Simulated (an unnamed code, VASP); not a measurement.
# Ta24Al24O95 (V_O1): VASP beside the unnamed code

Aim: how closely do two programs agree when they are given the same cell, functional and k mesh? The cell is taken from a series of runs on this material, whose earlier steps may have relaxed, scaled, displaced or heated it; both programs get it as it stands.

Method: plane waves, with VASP 6.6.1 beside it; LDA, in the unnamed code.

## Step 1: Starting point

The cell holds 143 atoms: 24 Ta, 24 Al and 95 O. Its edges and angles: a = 11.250 Å, b = 12.622 Å, c = 12.806 Å, α = 106.9°, β = 90.0°, γ = 107.3°. It derives from TaAlO4 (TaAlO4 (C2/m)). Nearest the centre at fractional (0.314, 0.442, 0.567): Ta16 at 2.06 Å, Al27 at 2.11 Å, Ta1 at 2.34 Å, O56 at 2.41 Å, O99 at 2.44 Å, O61 at 2.48 Å, O49 at 2.74 Å, O80 at 2.74 Å. The cell carries charge +1.

## Step 2: unnamed code: single point, LDA

The unnamed code runs on its default PAW (the set named soft_2) files.

With cell and atoms fixed, the geometry can't cause a difference; cores, projectors, grids and the points listed under the comparison can.

The input, input.yaml:

```yaml
crystal:
  lattice:
    - [0.0, -11.24972198, 0.0]
    - [-12.05177286, 3.74990733, -0.00203299]
    - [3.90277822, 0.0, -12.1971294]
  atoms:
    - { symbol: Ta, position: [0.29762130253, 0.39286449141, 0.37548924182] }
    - { symbol: Ta, position: [0.03631795567, 0.10725835148, 0.11587084227] }
    - { symbol: Al, position: [0.26606486389, 0.29829841534, 0.08318893858] }
    - { symbol: Al, position: [0.06525216178, 0.20192050991, 0.41125869244] }
[... 3 atom lines left out ...]
    - { symbol: O, position: [0.02153979309, 0.05832513424, 0.43323412988] }
    - { symbol: O, position: [0.05457328037, 0.14698046723, 0.26441122696] }
[... 2 atom lines left out ...]
    - { symbol: O, position: [0.24970140254, 0.2488638912, 0.43838522867] }
[... 3 atom lines left out ...]
    - { symbol: Al, position: [0.0663631766, 0.20100918118, 0.90955803423] }
    - { symbol: O, position: [0.12037034733, 0.35752034273, 0.89348734478] }
[... 6 atom lines left out ...]
    - { symbol: Ta, position: [0.29787082896, 0.89389043854, 0.38321784172] }
[... 1 atom line left out ...]
    - { symbol: Al, position: [0.26649700328, 0.79977742268, 0.0892399662] }
    - { symbol: Al, position: [0.06621640141, 0.70026817826, 0.40945890891] }
[... 3 atom lines left out ...]
    - { symbol: O, position: [0.01887124147, 0.55803481604, 0.43336919892] }
[... 2 atom lines left out ...]
    - { symbol: O, position: [0.08790907573, 0.76326092487, 0.07094330293] }
    - { symbol: O, position: [0.24612188774, 0.73643963056, 0.42959525565] }
[... 2 atom lines left out ...]
    - { symbol: Al, position: [0.2621522553, 0.79986928868, 0.58925984736] }
    - { symbol: Al, position: [0.06718928343, 0.70176508624, 0.91086535905] }
    - { symbol: O, position: [0.11981454069, 0.85921292688, 0.89892199776] }
[... 2 atom lines left out ...]
    - { symbol: O, position: [0.0199203487, 0.55845952378, 0.93278860051] }
[... 5 atom lines left out ...]
    - { symbol: Ta, position: [0.3685851312, 0.10726665958, 0.11579634593] }
[... 2 atom lines left out ...]
    - { symbol: O, position: [0.45219299558, 0.36312535618, 0.40285954477] }
    - { symbol: O, position: [0.54708911195, 0.14314347531, 0.10249509407] }
    - { symbol: O, position: [0.64619741621, 0.44269987305, 0.06620738892] }
[... 1 atom line left out ...]
    - { symbol: O, position: [0.3768494532, 0.14684699609, 0.2642965813] }
[... 1 atom line left out ...]
    - { symbol: O, position: [0.42068111218, 0.26354067679, 0.06918732754] }
[... 2 atom lines left out ...]
    - { symbol: Ta, position: [0.37142873228, 0.10297748678, 0.61605746876] }
    - { symbol: Al, position: [0.60118635961, 0.30009526896, 0.59029967401] }
[... 4 atom lines left out ...]
    - { symbol: O, position: [0.35299290314, 0.05841385556, 0.93313585942] }
[... 5 atom lines left out ...]
    - { symbol: Ta, position: [0.36851188677, 0.60538466698, 0.11488055756] }
[... 2 atom lines left out ...]
    - { symbol: O, position: [0.45203368782, 0.85656829557, 0.39768596331] }
[... 3 atom lines left out ...]
    - { symbol: O, position: [0.37881310538, 0.63565994865, 0.26236486653] }
[... 3 atom lines left out ...]
    - { symbol: Ta, position: [0.63183041488, 0.89492669033, 0.88420426843] }
[... 2 atom lines left out ...]
    - { symbol: Al, position: [0.40099420304, 0.70268706083, 0.91158991831] }
[... 2 atom lines left out ...]
    - { symbol: O, position: [0.64782361097, 0.94280672661, 0.5667312432] }
[... 2 atom lines left out ...]
    - { symbol: O, position: [0.6191657623, 0.85725081305, 0.73622946877] }
    - { symbol: O, position: [0.4213108356, 0.76372488624, 0.5722348896] }
[... 4 atom lines left out ...]
    - { symbol: Al, position: [0.73352198737, 0.2007351829, 0.40986302797] }
[... 5 atom lines left out ...]
    - { symbol: O, position: [0.95581213208, 0.35912655444, 0.23711778492] }
[... 1 atom line left out ...]
    - { symbol: O, position: [0.91390214784, 0.23828291475, 0.42938926138] }
    - { symbol: Ta, position: [0.96478428177, 0.39478831822, 0.88394163161] }
[... 1 atom line left out ...]
    - { symbol: Al, position: [0.93235995527, 0.29993825383, 0.59029141647] }
[... 8 atom lines left out ...]
    - { symbol: O, position: [0.91286659744, 0.23827762597, 0.92884333163] }
[... 2 atom lines left out ...]
    - { symbol: Al, position: [0.93330199119, 0.79979547295, 0.08930713773] }
[... 2 atom lines left out ...]
    - { symbol: O, position: [0.88066292859, 0.64203302419, 0.10134189352] }
[... 5 atom lines left out ...]
    - { symbol: O, position: [0.91235966548, 0.73709921974, 0.4285355142] }
[... 8 atom lines left out ...]
    - { symbol: O, position: [0.71417439743, 0.64218457615, 0.76333488943] }
[... 2 atom lines left out ...]
    - { symbol: O, position: [0.9127696123, 0.73839523294, 0.92933763631] }
  host:
    repeats: [3, 2, 2]
    atoms:
      - { symbol: Ta, position: [0.89406286, 0.78812572, 0.76801981] }
      - { symbol: Ta, position: [0.10593714, 0.21187428, 0.23198019] }
      # ... 10 more atoms of the perfect host
total_charge: 1
basis:
  ecutwfc: 420
  xc_grid: 2
hamiltonian:
  xc: lda
kpoints:
  mp_grid: { grid: [1, 1, 1] }
magnetization:
  spin_polarized: true
  initial_magnetization: 1
  spin_locking: { lock_magnetization: hard }
scf:
  occupations: { method: fermi_dirac, width: 0.01 }
  max_iter: 60
output:
  forces: true
  charged_corrections:
    epsilon: [[3.73, 0.0, 0.13], [0.0, 4.06, 0.0], [0.13, 0.0, 3.92]]
    static_epsilon: [[9.93, 0.0, 0.99], [0.0, 13.23, 0.0], [0.99, 0.0, 9.87]]
    defect_position: [0.31406, 0.44218, 0.56699]
checkpoint:
  read: "../qp1_M1.relax_smeared.run"
  write: "../cc1.qp1_M1.l1.5.run"
  compress: false
  write_wavefunctions: false
  write_every: 100000
```

Run with:

```console
$ dft run input.yaml --threads 4 --pin off --max-ram 15073MiB --backend cpu --events-out ev --progress --plain --runs-dir out
```

Numbers of over 12 decimals in the logs are rounded to 6 here.

The program printed:

```text
Warning: checkpoint.read: the run can stay near the saved state's solution: 143 site(s) moved relative to the saved geometry (max |Δs| = 9.746e-3 fractional); the SCF starts from the saved state under `checkpoint.density_extrapolation: transplant`, in force with no word given; its orbitals are not used off its sites. A run without `checkpoint.read` takes nothing of the state. A lower free energy from it at the same positions (and U, V and field ramp, if any), with starting moments typed, shows a solution that this start missed, and an equal or higher one rules none out (checkpoint.read, Limitations, in the input reference)
Engine: dft, aarch64-unknown-linux-gnu
Pseudopotentials: kind: paw
Pseudopotential: Ta, paw, valence charge 13, recommended cutoff 420 eV (normal), Ta.paw
Pseudopotential: Al, paw, valence charge 3, recommended cutoff 420 eV (normal), Al.paw
Pseudopotential: O, paw, valence charge 6, recommended cutoff 420 eV (normal), O.paw
Functional definition: SPW92
  exchange = slater_x
  correlation = pw_c
Crystal: 143 atoms, lattice volume = 1653.765 Å³
Basis set: ecut = 420 eV, 32329 PW (Γ), exchange–correlation on 160×180×180 points (8 copies of the dense FFT grid, shifted against one another)
Bands: 620, of which v1, the nominal top of the filled ones, is band 477 counted from 1 (476 counted from 0)
Symmetry: 1 space group operations
Space group: P1 (ITA 1), of the structure as read, at distance tolerance 1.2e-4 Å
Magnetic group: BNS 1.1 (UNI 1), of the structure as read, at distance tolerance 1.2e-4 Å
k-points: 1
Non-local potential: Ta, projectors of the file, l = 0: 3, l = 1: 2, l = 2: 2, l = 3: 1
Non-local potential: Al, projectors of the file, l = 0: 2, l = 1: 2, l = 2: 1
Non-local potential: O, projectors of the file, l = 0: 2, l = 1: 2, l = 2: 1
PAW form: soft (Blöchl's): semilocal exchange-correlation on the pseudo side does not see the compensation charge
PAW frozen core: Ta, regenerated for the run's functional, and the local potential with it (the file was generated under x = pbe(κ = 0.804, μ = 0.219515), c = pbe(β = 0.066725))
PAW frozen core: Al, regenerated for the run's functional, and the local potential with it (the file was generated under x = pbe(κ = 0.804, μ = 0.219515), c = pbe(β = 0.066725))
PAW frozen core: O, regenerated for the run's functional, and the local potential with it (the file was generated under x = pbe(κ = 0.804, μ = 0.219515), c = pbe(β = 0.066725))
PAW one-centre angular grid: Ta, 590 points (default); XC on 64 Gauss nodes
PAW one-centre angular grid: Al, 110 points (default); XC on 64 Gauss nodes
PAW one-centre angular grid: O, 110 points (default); XC on 64 Gauss nodes
Initial density: read from a saved state, or passed on in memory by an earlier SCF of this step, an earlier step, the calling program or the single point that the run made first, carried with its atoms to this geometry
Starting moments: Σ|m| = 1 μB on 143 of 143 sites; this step starts from the density that it was given
Initial wavefunctions: pseudopotential atomic-orbital guess
Functional: x = slater, c = lda
iter 1 solved again at ethr=1.71e-5 eV; its pass at ethr=3.10e-3 eV (dr2=1.63e-1 eV) is discarded
SCF iter   1: F=—  HF=-297639.902301 eV  |F-HF|=—  |Δ(HF+E_count)|=         —  Δρ=2.03e-3 (↑2.03e-3 ↓1.86e-3)  dr2=1.63e-1  dr2_m=7.11e-3  M=1.000 μB ∫|m|=1.046 μB  β_m=0.30  ethr=1.71e-5  ⟨swp⟩=6.5  Hψ=7734  notcnv=0
preconditioner: auto → Resta (q_TF=auto, 2.489 Å⁻¹)  ε∞=4.7  [insulator: Δε(μ)=1.028 eV  Ē_g=13.185 eV  σ=0.010 eV  W_gap=1.00  n_scr=426 (ndim 8)  ℏωp=25.2 eV  f_vac=0.090  D(μ)=0.00/eV (n_scr^D=0)  ε∞_Penn≈4.7]
spin=Collinear: Resta preconditioning applied to the charge; magnetization (m = ρ↑ − ρ↓) channel mixes plain (no charge-response kernel on spin).
SCF iter   2: F=—  HF=-297639.877687 eV  |F-HF|=—  |Δ(HF+E_count)|=   2.46e-2  Δρ=1.34e-3 (↑1.34e-3 ↓1.23e-3)  dr2=6.68e-2  dr2_m=3.24e-3  M=1.000 μB ∫|m|=1.047 μB  β_m=0.54  ethr=1.71e-5  ⟨swp⟩=3.0  Hψ=2476  notcnv=0
SCF iter   3: F=—  HF=-297639.862263 eV  |F-HF|=—  |Δ(HF+E_count)|=   1.54e-2  Δρ=3.53e-4 (↑3.53e-4 ↓3.52e-4)  dr2=6.94e-3  dr2_m=1.07e-4  M=1.000 μB ∫|m|=1.050 μB  β_m=0.54  ethr=7.01e-6  ⟨swp⟩=4.0  Hψ=2738  notcnv=0
SCF iter   4: F=—  HF=-297639.860909 eV  |F-HF|=—  |Δ(HF+E_count)|=   1.35e-3  Δρ=1.03e-4 (↑1.03e-4 ↓9.71e-5)  dr2=9.10e-4  dr2_m=4.66e-6  M=1.000 μB ∫|m|=1.051 μB  β_m=0.69  ethr=7.28e-7  ⟨swp⟩=2.0  Hψ=2158  notcnv=0
SCF iter   5: F=—  HF=-297639.860734 eV  |F-HF|=—  |Δ(HF+E_count)|=   1.75e-4  Δρ=4.89e-5 (↑4.89e-5 ↓4.76e-5)  dr2=1.78e-4  dr2_m=8.19e-7  M=1.000 μB ∫|m|=1.051 μB  β_m=0.67  ethr=9.55e-8  ⟨swp⟩=2.5  Hψ=2148  notcnv=0
[...]
k-point 0 ↓: bands = [... 473 lower, 6.4617, 6.5285, 6.5393, 10.3485, 10.6913, 10.7932, 10.8979, 10.9791, ... 139 higher]
```

Run time: 1.7 min. Hardware: 4 threads of Arm Neoverse V1, shared host; peak memory 4.7 GiB.

## Step 3: VASP: single point, LDA

The same cell, functional (in two slightly different forms), mesh and smearing now go to VASP, with its own data sets.

Lines of VASP's logs that name or quote its potential files are left out.

The input, INCAR:

```
SYSTEM = Ta24Al24O95
PREC = Accurate
ENCUT = 520
EDIFF = 1E-06
NELM = 200
ISMEAR = -1
SIGMA = 0.01
LREAL = Auto
ALGO = Normal
GGA = PW92
NELECT = 905
NBANDS = 552
ISPIN = 2
MAGMOM = 0.01 0 0 0 0 0 0 0 0 0 0 0 0 0 0 0.12 0 0 0 0 0 0 0 0 0 0 0 0 0 0 -0 0 0 0 0 0 0 0 -0 0 0 0 0 0 0 0 -0 0 0 -0 0 0 0 0.01 0 0.01 -0 -0 0 -0 0.01 0 0 0 -0 0 -0 0 0 -0 0 -0 -0 -0 0 -0 0 -0 -0 0 -0 -0 0 0 0 0 0 -0 0 0 0 0 -0 0 0 0 -0 -0 0.03 0 0 -0 0 -0 -0 -0 0 -0 0 0.04 -0 0 -0 -0 0 0 0 0 0 0 0 0 0 -0 -0 0 0 0 0 0 -0 0 -0 -0 -0 -0 -0 0 0 -0 -0 -0 -0
LASPH = .TRUE.
LMAXMIX = 4
LORBIT = 11
LWAVE = .FALSE.
LCHARG = .FALSE.
ISIF = 2
NUPDOWN = 1
GGA_COMPAT = .FALSE.
```

The input, POSCAR:

```
Ta24Al24O95
1.0
    0.0000000000    -11.2497219756      0.0000000000
  -12.0517728624      3.7499073252     -0.0020329923
    3.9027782187      0.0000000000    -12.1971294045
Ta Al O
24 24 95
Direct
    0.2976213025      0.3928644914      0.3754892418
    0.0363179557      0.1072583515      0.1158708423
    0.2985266418      0.3955987628      0.8792695572
    0.0303958928      0.1023320946      0.6159129611
[... 3 atom lines left out ...]
    0.0338552955      0.6055072476      0.6164721678
    0.6318729659      0.3949999147      0.3840278215
[... 2 atom lines left out ...]
    0.3714287323      0.1029774868      0.6160574688
[... 3 atom lines left out ...]
    0.3739815911      0.6212208169      0.6189624221
    0.9648038696      0.3948232276      0.3840146158
[... 6 atom lines left out ...]
    0.7030915143      0.6056472251      0.6164874582
[... 1 atom line left out ...]
    0.0652521618      0.2019205099      0.4112586924
    0.2588118845      0.2768590128      0.5916109123
[... 3 atom lines left out ...]
    0.2621522553      0.7998692887      0.5892598474
[... 2 atom lines left out ...]
    0.4028764799      0.2021301462      0.4111653513
    0.6011863596      0.3000952690      0.5902996740
[... 2 atom lines left out ...]
    0.4000415140      0.6998411678      0.4081684293
    0.6052461517      0.8016062671      0.5894233403
    0.4009942030      0.7026870608      0.9115899183
[... 2 atom lines left out ...]
    0.9323599553      0.2999382538      0.5902914165
[... 5 atom lines left out ...]
    0.1233017523      0.3631564735      0.4029825047
[... 2 atom lines left out ...]
    0.0215397931      0.0583251342      0.4332341299
    0.0545732804      0.1469804672      0.2644112270
    0.2873688421      0.3621141208      0.2315501276
[... 1 atom line left out ...]
    0.2497014025      0.2488638912      0.4383852287
[... 1 atom line left out ...]
    0.2118016822      0.1353016499      0.6042446526
[... 2 atom lines left out ...]
    0.2904679841      0.3713403789      0.7298352407
    0.0887360494      0.2619062529      0.5725799401
[... 4 atom lines left out ...]
    0.0188712415      0.5580348160      0.4333691989
[... 5 atom lines left out ...]
    0.2127469409      0.6395914375      0.6004665638
[... 2 atom lines left out ...]
    0.0474108419      0.6421876427      0.7633421616
[... 3 atom lines left out ...]
    0.4521929956      0.3631253562      0.4028595448
[... 3 atom lines left out ...]
    0.3768494532      0.1468469961      0.2642965813
[... 2 atom lines left out ...]
    0.5783233359      0.2384460371      0.4294555783
[... 2 atom lines left out ...]
    0.6472010555      0.4421519066      0.5670798567
[... 2 atom lines left out ...]
    0.6209553881      0.3585642358      0.7365386176
    0.4192318070      0.2619279939      0.5726458352
[... 4 atom lines left out ...]
    0.3519394331      0.5553441967      0.4380297599
[... 5 atom lines left out ...]
    0.5471152014      0.6397872902      0.6007228033
[... 1 atom line left out ...]
    0.3527456019      0.5582240750      0.9314030493
    0.3804587302      0.6417429292      0.7634015992
[... 1 atom line left out ...]
    0.4213108356      0.7637248862      0.5722348896
[... 8 atom lines left out ...]
    0.9139021478      0.2382829147      0.4293892614
[... 2 atom lines left out ...]
    0.9808361859      0.4420622672      0.5671325945
[... 2 atom lines left out ...]
    0.9513979968      0.3584603344      0.7365371178
[... 5 atom lines left out ...]
    0.6864943456      0.5581807224      0.4333279499
[... 8 atom lines left out ...]
    0.7141743974      0.6421845761      0.7633348894
[... 2 atom lines left out ...]
    0.9127696123      0.7383952329      0.9293376363
```

The input, KPOINTS:

```
Automatic mesh
0
Gamma
1 1 1
0 0 0
```

PAW data sets: Ta_pv, Al and O (LDA family, release 64).

Run with:

```console
$ export OMP_NUM_THREADS=3
$ mpirun -np 1 vasp_gam
```

The program printed:

```text
[banner, memory and clock lines left out]
running    1 mpi-ranks, on    1 nodes
[...]
Offloading initialized ...    1 GPUs detected
[...]
|                                                                             |
|               ----> ADVICE to this user running VASP <----                  |
|                                                                             |
|     You enforced a specific xc type in the INCAR file but a different       |
|     [... a line on the potential file left out ...]
|     I HOPE YOU KNOW WHAT YOU ARE DOING!                                     |
|                                                                             |

 LDA part: xc-table for (Slater(with rela. corr.)+PW92), standard interpolation
 POSCAR, INCAR and KPOINTS ok, starting setup
[...]
entering main loop
       N       E                     dE             d eps       ncg     rms          rms(c)
DAV:   1     0.114777215841E+05    0.11478E+05   -0.54832E+05  2208   0.172E+03
DAV:   2    -0.248920318913E+03   -0.11727E+05   -0.11204E+05  2928   0.482E+02
DAV:   3    -0.157859700783E+04   -0.13297E+04   -0.13158E+04  2416   0.173E+02
DAV:   4    -0.161789205866E+04   -0.39295E+02   -0.39079E+02  2592   0.306E+01
DAV:   5    -0.161867217701E+04   -0.78012E+00   -0.77730E+00  2576   0.427E+00BRMIX: very serious problems
 the old and the new charge density differ
 old charge density:   906.00000 new  905.00000
    0.198E+02
DAV:   6    -0.139141371093E+04    0.22726E+03   -0.10775E+03  2632   0.523E+01    0.752E+01
DAV:   7    -0.138751452645E+04    0.38992E+01   -0.72705E+01  2504   0.141E+01    0.443E+01
DAV:   8    -0.138545255180E+04    0.20620E+01   -0.79362E+00  2560   0.553E+00    0.472E+00
DAV:   9    -0.138529138860E+04    0.16116E+00   -0.10068E+00  2568   0.216E+00    0.179E+00
[...]
DAV:  16    -0.138529817319E+04   -0.73520E-05   -0.34413E-05  2552   0.124E-02    0.913E-03
DAV:  17    -0.138529817774E+04   -0.45524E-05   -0.18289E-05  2328   0.734E-03    0.703E-03
DAV:  18    -0.138529817792E+04   -0.17914E-06   -0.21781E-06  1512   0.329E-03
   1 F= -.13852982E+04 E0= -.13852982E+04  d E =-.322777E-12  mag=     1.0000
```

Hardware: 1 × NVIDIA H100 80GB HBM3 (shared with other runs) with 1 MPI rank × 3 threads of AMD EPYC 7R13 (Zen 3), shared host.

Parts of OUTCAR (step 3):

```text
 magnetization (x)
# of ion       s       p       d       tot
------------------------------------------
    1        0.001   0.007   0.017   0.025
    2        0.000   0.000   0.000   0.000
    3        0.000   0.000   0.006   0.006
    4        0.000   0.000   0.001   0.001
    5        0.000   0.000   0.001   0.001
    6        0.000   0.000   0.000   0.000
[...]
141        0.000  -0.000   0.000  -0.000
  142        0.000  -0.000   0.000  -0.000
  143        0.000  -0.000   0.000  -0.000
--------------------------------------------------
tot          0.060   0.126   0.318   0.505
```

The cell is charged against a uniform background.

The run ends at a pressure of 0.43 GPa, with forces up to 2.0 eV/Å.

## Step 4: Side by side

Known differences besides the potentials themselves: VASP starts from the moments at which the unnamed code ended; the two LDA forms differ slightly; the cutoff is 420 eV in the unnamed code and 520 eV in VASP (PREC = Accurate, projectors in real space); VASP's log shows a relativistic correction to its local exchange, the unnamed code's none; site moments are counted in spheres of each program's own size. Total energies have different zeros and are not compared.

The two programs side by side:

| quantity | unnamed code | VASP | difference |
| --- | --- | --- | --- |
| total moment, fixed by the input (μB) | 1.00 | 1.00 | 0.00 |
| moment on Ta16 (μB) | 0.12 | 0.35 | -0.22 |

Forces on 8 of the 143 atoms, those with the largest forces and the largest differences (eV/Å; atoms numbered as in POSCAR):

| atom | unnamed code x, y, z | VASP x, y, z |
| --- | --- | --- |
| Ta1 | 0.013, -0.003, -1.496 | 0.076, -0.004, -1.645 |
| Ta16 | 1.242, -0.001, 0.033 | 1.366, 0.000, 0.184 |
| Al27 | -1.948, -0.006, 0.068 | -2.007, -0.006, 0.086 |
| O54 | -0.050, 0.001, 0.703 | -0.076, 0.001, 0.955 |
| O58 | 0.683, 0.012, -0.070 | 0.704, 0.012, -0.065 |
| O92 | 0.015, -0.010, -0.056 | 0.031, -0.006, -0.259 |
| O108 | 0.061, 0.000, -0.536 | 0.100, 0.003, -0.744 |
| O110 | -0.799, 0.005, 0.479 | -0.909, 0.008, 0.508 |

The forces differ by 66 meV/Å r.m.s., which is 32.5 % of the r.m.s. force of 0.204 eV/Å (both taken over all components). The cell carries a charge of +1 e against a uniform background, so its pressure also hangs on how the neutralising background is counted, and in a defect's cell a gap may be the spacing between its levels. The total moments and the pattern agree; the site moments differ because the programs count them in spheres of different size.

## Step 5: Results

```yaml
r_m_s_force_difference_single_point_lda: 33 % of the r.m.s. force
```

What this shows: The r.m.s. force difference is 33 % of the r.m.s. force (single point, LDA), beyond the 3 % picked in this series as the mark of a large difference. The data sets hold unlike numbers of valence electrons (953 in the unnamed code and 905 in VASP), so part of the differences may come from the potentials. What causes the difference of the single point, LDA pair stays open here. Such differences can come from data sets, numerical settings and the points named under the comparisons, not from the functional's error against experiment.

[Lines on the potential files, build, host, timing and source positions are cut from VASP's logs without a mark.]

[Logs are printed without paths, hosts, clocks, repeated set-up lines and the standing remarks that a program may print on its own settings, such as how far it seeks lower states.]

[Hosts, paths, dates, database ids (printed as entryN), source tags and the programs' standing remarks are cut or masked in the printed files.]

[VASP runs that did not converge can be left out without a line of their own.]
